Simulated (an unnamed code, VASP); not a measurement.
# CrSiTe3 in two plane-wave programs, part 2 of 2

One calculation is typed for both programs; each brings its own data sets and cutoff. How far apart do they land?

VASP 6.6.1 and the unnamed code.

So far. Step 2 (VASP: single point, PBE, DFT+U): The run ends at a pressure of 1.83 GPa, with forces up to 0.37 eV/Å.

### 3. The unnamed code: single point, PBE, DFT+U

Level of this step: the unnamed code beside VASP: Kohn-Sham DFT, plane waves, PBE, DFT+U (unnamed code).

The unnamed code runs on its default PAW (the set named soft_2) files.

The same cell, functional, mesh and smearing now go to the unnamed code, which takes its cutoff from its data sets.

The input, input.yaml:

```yaml
crystal:
  lattice:
    - [3.4152614328, 1.9718021076, 7.2576780084]
    - [-3.4152614328, 1.9718021076, 7.2576780084]
    - [0.0, -7.8872084304, 14.5153560168]
  atoms:
    - { symbol: Cr, position: [0.6661873, 0.6661873, 0.33309365], spin: 3.0 }
    - { symbol: Cr, position: [0.6661873, 0.6661873, 0.83309365], spin: -3.0 }
    - { symbol: Cr, position: [0.3338127, 0.3338127, 0.16690635], spin: 3.0 }
    - { symbol: Cr, position: [0.3338127, 0.3338127, 0.66690635], spin: -3.0 }
    - { symbol: Si, position: [0.05220242, 0.05220242, 0.02610121] }
    - { symbol: Si, position: [0.05220242, 0.05220242, 0.52610121] }
    - { symbol: Si, position: [0.94779758, 0.94779758, 0.47389879] }
    - { symbol: Si, position: [0.94779758, 0.94779758, 0.97389879] }
    - { symbol: Te, position: [0.72118351, 0.07765044, 0.219873895] }
    - { symbol: Te, position: [0.72118351, 0.07765044, 0.719873895] }
    - { symbol: Te, position: [0.43974779, 0.72118351, 0.03882522] }
    - { symbol: Te, position: [0.43974779, 0.72118351, 0.53882522] }
    - { symbol: Te, position: [0.07765044, 0.43974779, 0.360591755] }
    - { symbol: Te, position: [0.07765044, 0.43974779, 0.860591755] }
    - { symbol: Te, position: [0.92234956, 0.56025221, 0.139408245] }
    - { symbol: Te, position: [0.92234956, 0.56025221, 0.639408245] }
    - { symbol: Te, position: [0.56025221, 0.27881649, 0.46117478] }
    - { symbol: Te, position: [0.56025221, 0.27881649, 0.96117478] }
    - { symbol: Te, position: [0.27881649, 0.92234956, 0.280126105] }
    - { symbol: Te, position: [0.27881649, 0.92234956, 0.780126105] }
hamiltonian:
  xc: pbe
  pseudopotentials: { kind: paw }
  hubbard: { sites: [{ species: Cr, l: d, u_eff: 3.5 }] }
magnetization:
  spin_polarized: true
kpoints:
  mp_grid: { grid: [6, 6, 3] }
scf:
  occupations: { method: fermi_dirac, width: 0.05 }
  n_extra_bands: 17
output:
  forces: true
  stress: true
  eigenvalues: true
  write_density: true
  write_potential: true
  elf: true
  volumetric_format: npy
```

On the command line:

```bash
$ dft run input.yaml --threads 4 --pin off --max-ram 18432MiB --backend cpu --events-out ev --progress --plain --runs-dir out
```

Numbers of over 12 decimals in the logs are rounded to 6 here.

The program printed:

```text
Cr: projections on atomic orbitals take those of the free atom [Ne] 3s2 3p6 3d5 4s1, of charge +0.00 (hamiltonian.pseudopotentials.projection_atoms); the dataset's partial waves leave at most 7.0e-7 of an orbital's norm unspanned inside its sphere
Si: projections on atomic orbitals take those of the free atom [Ne] 3s2 3p2, of charge +0.00 (hamiltonian.pseudopotentials.projection_atoms); the dataset's partial waves leave at most 6.1e-8 of an orbital's norm unspanned inside its sphere
Te: projections on atomic orbitals take those of the free atom [Kr] 4d10 5s2 5p4, of charge +0.00 (hamiltonian.pseudopotentials.projection_atoms); the dataset's partial waves leave at most 7.8e-6 of an orbital's norm unspanned inside its sphere
scf.n_extra_bands = 17 over 132 filled bands (N_el = 264.0): the run solves 149 bands
Engine: dft, aarch64-unknown-linux-gnu
Pseudopotentials: kind: paw
Pseudopotential: Cr, paw, valence charge 14, recommended cutoff 420 eV (normal), Cr.paw
Pseudopotential: Si, paw, valence charge 4, recommended cutoff 420 eV (normal), Si.paw
Pseudopotential: Te, paw, valence charge 16, recommended cutoff 420 eV (normal), Te.paw
Functional definition: PBE
  parameter kappa = 0.804
  parameter beta = 0.066725
  exchange = pbe_x(kappa = kappa, mu = beta*pi^2/3)
  correlation = pbe_c(beta = beta)
Crystal: 20 atoms, lattice volume = 586.498 Å³
Basis set: ecut = 420 eV, 11453 PW (Γ), exchange–correlation on 120×120×240 points (8 copies of the dense FFT grid, shifted against one another)
Bands: 149, of which v1, the nominal top of the filled ones, is band 132 counted from 1 (131 counted from 0)
Symmetry: 2 space group operations
Space group: P-1 (ITA 2), of the structure as read, at distance tolerance 8.4e-5 Å
Magnetic group: BNS 2.7 (UNI 7), of the structure as read, at distance tolerance 8.4e-5 Å
k-points: 56 of 108
Non-local potential: Cr, projectors of the file, l = 0: 3, l = 1: 2, l = 2: 3, l = 3: 1
Non-local potential: Si, projectors of the file, l = 0: 2, l = 1: 2, l = 2: 2
Non-local potential: Te, projectors of the file, l = 0: 2, l = 1: 2, l = 2: 2, l = 3: 2
PAW form: soft (Blöchl's): semilocal exchange-correlation on the pseudo side does not see the compensation charge
PAW one-centre angular grid: Cr, 590 points (default); XC on 64 Gauss nodes
PAW one-centre angular grid: Si, 110 points (default); XC on 64 Gauss nodes
PAW one-centre angular grid: Te, 590 points (default); XC on 64 Gauss nodes
Initial density: superposition of atomic densities (chi_scale 0.1, normalization cell)
Starting moments: Σ|m| = 12 μB on 4 of 20 sites
Starting magnetic order: antiferromagnet; a translation exchanges its spin sublattices: spin-degenerate at every k-point
Initial wavefunctions: pseudopotential atomic-orbital guess
Functional: x = pbe(κ = 0.804, μ = 0.219515), c = pbe(β = 0.066725)
SCF iter   1: F=—  HF=-99810.982759 eV  |F-HF|=—  |Δ(HF+E_count)|=         —  Δρ=3.54e-2 (↑3.54e-2 ↓3.54e-2)  dr2=3.14e1  dr2_m=1.15e0  M=0.000 μB ∫|m|=14.955 μB  β_m=1.00  ethr=3.10e-3  ⟨swp⟩=6.8  Hψ=32892  notcnv=0  defer=10
preconditioner: auto → Resta (q_TF=auto, 2.388 Å⁻¹)  ε∞=6.3  [insulator: Δε(μ)=0.979 eV  Ē_g=7.049 eV  σ=0.050 eV  W_gap=1.00  n_scr=130 (ndim 8)  ℏωp=16.2 eV  f_vac=0.045  D(μ)=0.00/eV (n_scr^D=0)  ε∞_Penn≈6.3]
spin=Collinear: Resta preconditioning applied to the charge; magnetization (m = ρ↑ − ρ↓) channel mixes plain (no charge-response kernel on spin).
SCF iter   2: F=—  HF=-99809.772927 eV  |F-HF|=—  |Δ(HF+E_count)|=    1.21e0  Δρ=2.00e-2 (↑2.00e-2 ↓2.00e-2)  dr2=2.87e0  dr2_m=1.58e0  M=0.000 μB ∫|m|=17.978 μB  β_m=1.00  ethr=3.10e-3  ⟨swp⟩=4.0  Hψ=18678  notcnv=0  defer=283
SCF iter   3: F=—  HF=-99809.528222 eV  |F-HF|=—  |Δ(HF+E_count)|=   2.45e-1  Δρ=7.60e-3 (↑7.60e-3 ↓7.60e-3)  dr2=1.45e0  dr2_m=6.66e-3  M=0.000 μB ∫|m|=18.343 μB  β_m=1.00  ethr=1.09e-3  ⟨swp⟩=3.8  Hψ=10569  notcnv=0  defer=368
SCF iter   4: F=—  HF=-99809.701211 eV  |F-HF|=—  |Δ(HF+E_count)|=   1.73e-1  Δρ=2.19e-3 (↑2.19e-3 ↓2.19e-3)  dr2=1.39e-1  dr2_m=9.58e-4  M=0.000 μB ∫|m|=18.441 μB  β_m=0.30  ethr=5.48e-4  ⟨swp⟩=3.5  Hψ=12286  notcnv=0  defer=402
Mixer restart at iter 4: flushing history
spin-set hold released at iteration 4 (site moments contracting): the magnetisation degrees of freedom join the quasi-Newton model from the next iteration; the mixer history was flushed
SCF iter   5: F=—  HF=-99809.930142 eV  |F-HF|=—  |Δ(HF+E_count)|=   2.29e-1  Δρ=1.65e-3 (↑1.65e-3 ↓1.65e-3)  dr2=5.77e-2  dr2_m=7.29e-3  M=0.000 μB ∫|m|=18.610 μB  β_m=0.56  ethr=5.26e-5  ⟨swp⟩=2.5  Hψ=16650  notcnv=0  defer=420
SCF iter   6: F=—  HF=-99810.139979 eV  |F-HF|=—  |Δ(HF+E_count)|=   2.10e-1  Δρ=9.27e-4 (↑9.27e-4 ↓9.27e-4)  dr2=2.42e-2  dr2_m=1.01e-4  M=0.000 μB ∫|m|=18.590 μB  β_m=0.68  ethr=2.19e-5  ⟨swp⟩=3.4  Hψ=15598  notcnv=0  defer=420
SCF iter   7: F=—  HF=-99810.184801 eV  |F-HF|=—  |Δ(HF+E_count)|=   4.48e-2  Δρ=2.47e-4 (↑2.47e-4 ↓2.47e-4)  dr2=2.04e-3  dr2_m=5.69e-5  M=0.000 μB ∫|m|=18.675 μB  β_m=0.84  ethr=9.18e-6  ⟨swp⟩=2.4  Hψ=15687  notcnv=0  defer=424
SCF iter   8: F=—  HF=-99810.186430 eV  |F-HF|=—  |Δ(HF+E_count)|=   1.63e-3  Δρ=8.18e-5 (↑8.18e-5 ↓8.18e-5)  dr2=2.81e-4  dr2_m=7.52e-6  M=0.000 μB ∫|m|=18.696 μB  β_m=0.92  ethr=7.74e-7  ⟨swp⟩=2.0  Hψ=11689  notcnv=0  defer=424
SCF iter   9: F=—  HF=-99810.186737 eV  |F-HF|=—  |Δ(HF+E_count)|=   3.07e-4  Δρ=5.82e-5 (↑5.82e-5 ↓5.82e-5)  dr2=8.83e-5  dr2_m=4.58e-6  M=0.000 μB ∫|m|=18.702 μB  β_m=0.95  ethr=1.06e-7  ⟨swp⟩=2.0  Hψ=11039  notcnv=0  defer=424
SCF iter  10: F=—  HF=-99810.186759 eV  |F-HF|=—  |Δ(HF+E_count)|=   2.12e-5  Δρ=6.27e-6 (↑6.27e-6 ↓6.27e-6)  dr2=1.49e-6  dr2_m=9.84e-9  M=0.000 μB ∫|m|=18.701 μB  β_m=0.97  ethr=3.34e-8  ⟨swp⟩=2.0  Hψ=10706  notcnv=0  defer=424
SCF iter  11: F=—  HF=-99810.186761 eV  |F-HF|=—  |Δ(HF+E_count)|=   2.15e-6  Δρ=6.28e-6 (↑6.28e-6 ↓6.28e-6)  dr2=1.01e-6  dr2_m=5.52e-8  M=0.000 μB ∫|m|=18.701 μB  β_m=0.99  ethr=5.64e-10  ⟨swp⟩=2.0  Hψ=14448  notcnv=0  defer=424
SCF iter  12: F=-99810.186761 eV  HF=-99810.186761 eV  |F-HF|=2.60e-8  |Δ(HF+E_count)|=   2.68e-7  Δρ=1.49e-6 (↑1.49e-6 ↓1.49e-6)  dr2=6.51e-8  dr2_m=1.86e-9  M=0.000 μB ∫|m|=18.701 μB  ethr=3.79e-11  ⟨swp⟩=16.3  Hψ=68324  notcnv=0
SCF 1 converged in 12 iterations: F = -99810.186761 eV  dr2 = 6.51e-8
  greatest PAW one-centre occupation: 1.000 electrons in one spin orbital (limit 2), on the Cr atom at site 3 (counted from 0), in its partial waves of l = 0
SCF converged after 12 iterations
Magnetization: 0.0000 μB (132.0000 up, 132.0000 down)
Absolute magnetization: 18.7400 μB (∫|ρ↑−ρ↓|, with the PAW one-centre terms)
Spin contamination: 8.2534 ħ² per cell (⟨S²⟩ above its minimum at these occupations)
Per-site moments (μB) at R_I (Å): [(3.561680, 1.152251), (-3.561680, 1.152251), (3.561680, 1.152251), (-3.561680, 1.152251), (0.000602956, 0.937699), (-0.000602956, 0.937699), (0.000602956, 0.937699), (-0.000602956, 0.937699), (-0.120154, 1.041643), (0.120154, 1.041643), (0.00105694, 1.041643), (-0.00105694, 1.041643), (-0.120649, 1.041643), (0.120649, 1.041643), (-0.120649, 1.041643), (0.120649, 1.041643), (0.00105694, 1.041643), (-0.00105694, 1.041643), (-0.120154, 1.041643), (0.120154, 1.041643)]
Free energy (F): -99810.186761 eV
Harris-Foulkes:  -99810.186761 eV  (|F-HF|=2.60e-8)
Internal energy: -99810.186405 eV  (E = F + TS)
E sigma→0 (E₀):  -99810.186583 eV
Entropy (-TS):   -0.000356 eV (-0.018 meV/atom)
Fermi energy:    7.975948 eV
--- Per-component energies (eV) ---
  E_band       = -4434.503454
  E_kinetic    = 3694.017098
  E_local      = -27544.320456  (includes V_loc(G=0)·N_el)
  E_nonlocal   = -3280.531028
  E_hartree    = 15205.736922
  E_xc         = -2263.931752
  E_vxc        = -2139.293268  (∫ρ·V_xc dr)
  E_hubbard    = 5.994843  (on-site DFT+U / exact-exchange correction)
  E_vhub       = -21.807629  (the Hubbard potential's part of the band-sum identity)
  E_paw        = -62798.237167  (= ΣΔE_a)
  E_vpaw       = -5554.013959  (= ΣTr[D̂ρ^β])
  E_aug_tail   = -0.000611  (compensation charges beyond the density's cutoff)
  E_ewald      = -22828.914254
  E_smearing   = -0.000356  (= −TS)
  E_closure    = -0.000000  (closes the sum)
  Σ components = -99810.186761   (vs F -99810.186761, Δ=0.00e0)
--- Forces (eV/Å), atoms counted from 1 ---
  atom   1  Cr    -0.00113505    -0.01673844    -0.01459336
  atom   2  Cr    -0.00113505    -0.01673844    -0.01459336
  atom   3  Cr     0.00113505     0.01673844     0.01459336
  atom   4  Cr     0.00113505     0.01673844     0.01459336
  atom   5  Si     0.03501120    -0.00369399     0.06596398
  atom   6  Si     0.03501120    -0.00369399     0.06596398
  atom   7  Si    -0.03501120     0.00369399    -0.06596398
  atom   8  Si    -0.03501120     0.00369399    -0.06596398
  atom   9  Te    -0.00599427    -0.00205637     0.32641399
  atom  10  Te    -0.00599427    -0.00205637     0.32641399
  atom  11  Te    -0.07021725    -0.00785295     0.39297029
  atom  12  Te    -0.07021725    -0.00785295     0.39297029
  atom  13  Te     0.00743784     0.01202418     0.32570262
  atom  14  Te     0.00743784     0.01202418     0.32570262
  atom  15  Te    -0.00743784    -0.01202418    -0.32570262
  atom  16  Te    -0.00743784    -0.01202418    -0.32570262
  atom  17  Te     0.07021725     0.00785295    -0.39297029
  atom  18  Te     0.07021725     0.00785295    -0.39297029
  atom  19  Te     0.00599427     0.00205637    -0.32641399
  atom  20  Te     0.00599427     0.00205637    -0.32641399
  max |Σ_I F_I| component: 5.55e-17 eV/Å
--- Stress (GPa, compression-positive) ---
        1.961684      -0.000818      -0.074978
       -0.000818       1.710330       0.017295
       -0.074978       0.017295       2.512988
  P = ⅓ Tr σ = 2.0617 GPa (20.617 kbar)
--- Band table (eV; the first three rows and the last of 112) ---
  k-point 0 ↑: bands = [... 128 lower, 7.1540, 7.2899, 7.6594, 7.6736, 8.5273, 8.6425, 8.6794, 8.8963, ... 13 higher]
  k-point 1 ↑: bands = [... 128 lower, 7.0178, 7.2182, 7.2931, 7.4525, 8.5481, 8.6095, 8.6733, 8.8026, ... 13 higher]
  k-point 2 ↑: bands = [... 128 lower, 6.9749, 7.1139, 7.2802, 7.4547, 8.5112, 8.5610, 8.7522, 8.7768, ... 13 higher]
  k-point 55 ↓: bands = [... 128 lower, 6.9659, 7.0221, 7.1200, 7.4402, 8.3736, 8.4608, 8.6281, 8.7678, ... 13 higher]
Occupation matrices written to <dir>
```

Run time: 5.2 min. Hardware: 4 threads of Arm Neoverse V1, shared host; peak memory 8.3 GiB.

The run ends at a pressure of 2.06 GPa, with forces up to 0.40 eV/Å.

### 4. Comparison

Known differences besides the PAW data sets themselves: U acts on the PAW sphere in VASP and on atomic orbitals in the unnamed code, so only states and trends compare; the data sets hold 264 valence electrons in the unnamed code (default PAW (the set named soft_2) files) and 136 in VASP; the cutoff is 420 eV in the unnamed code and 350 eV in VASP (PREC = Normal, projectors in real space); site moments are counted in spheres of each program's own size. Total energies have different zeros and are not compared.

Both answers:

```csv
quantity,unnamed code,VASP,difference
pressure (GPa),2.06,1.83,+0.24
gap on the k mesh (eV),0.637,0.783,-0.146
moment on Cr1 (μB),3.56,3.48,+0.08
moment on Cr2 (μB),-3.56,-3.48,-0.08
moment on Cr3 (μB),3.56,3.48,+0.08
moment on Cr4 (μB),-3.56,-3.48,-0.08
moment on Te13 (μB),-0.12,-0.13,+0.01
moment on Te14 (μB),0.12,0.13,-0.01
moment on Te10 (μB),0.12,0.13,-0.01
moment on Te9 (μB),-0.12,-0.13,+0.01
```

Forces on 10 of the 20 atoms, picked by the larger force of the two programs (eV/Å; atoms numbered as in POSCAR):

```csv
atom,"unnamed code x, y, z","VASP x, y, z"
Te9,"-0.006, -0.002, 0.326","-0.032, -0.027, 0.301"
Te10,"-0.006, -0.002, 0.326","-0.032, -0.027, 0.301"
Te11,"-0.070, -0.008, 0.393","-0.024, -0.018, 0.364"
Te12,"-0.070, -0.008, 0.393","-0.024, -0.018, 0.364"
Te13,"0.007, 0.012, 0.326","-0.001, 0.046, 0.300"
Te15,"-0.007, -0.012, -0.326","0.001, -0.046, -0.300"
Te17,"0.070, 0.008, -0.393","0.024, 0.018, -0.364"
Te18,"0.070, 0.008, -0.393","0.024, 0.018, -0.364"
Te19,"0.006, 0.002, -0.326","0.032, 0.027, -0.301"
Te20,"0.006, 0.002, -0.326","0.032, 0.027, -0.301"
```

The forces differ by 26 meV/Å r.m.s., which is 17.7 % of the r.m.s. force of 0.15 eV/Å (both taken over all components).

### 5. Summary of results

| Quantity | Value |
| --- | --- |
| difference in moment on Cr1 (single point, PBE, DFT+U) | 0.081 μB |

What this shows: The difference in moment on Cr1 is 0.081 μB (single point, PBE, DFT+U). How closely two codes agree says nothing of how well the functional describes the real material.

[Lines on the potential files, build, host, timing and source positions are cut from VASP's logs without a mark.]

[Logs are printed without paths, hosts, clocks, repeated set-up lines and the standing remarks that a program may print on its own settings, such as how far it seeks lower states.]

[Hosts, paths, dates, database ids (printed as entryN), source tags and the programs' standing remarks are cut or masked in the printed files.]
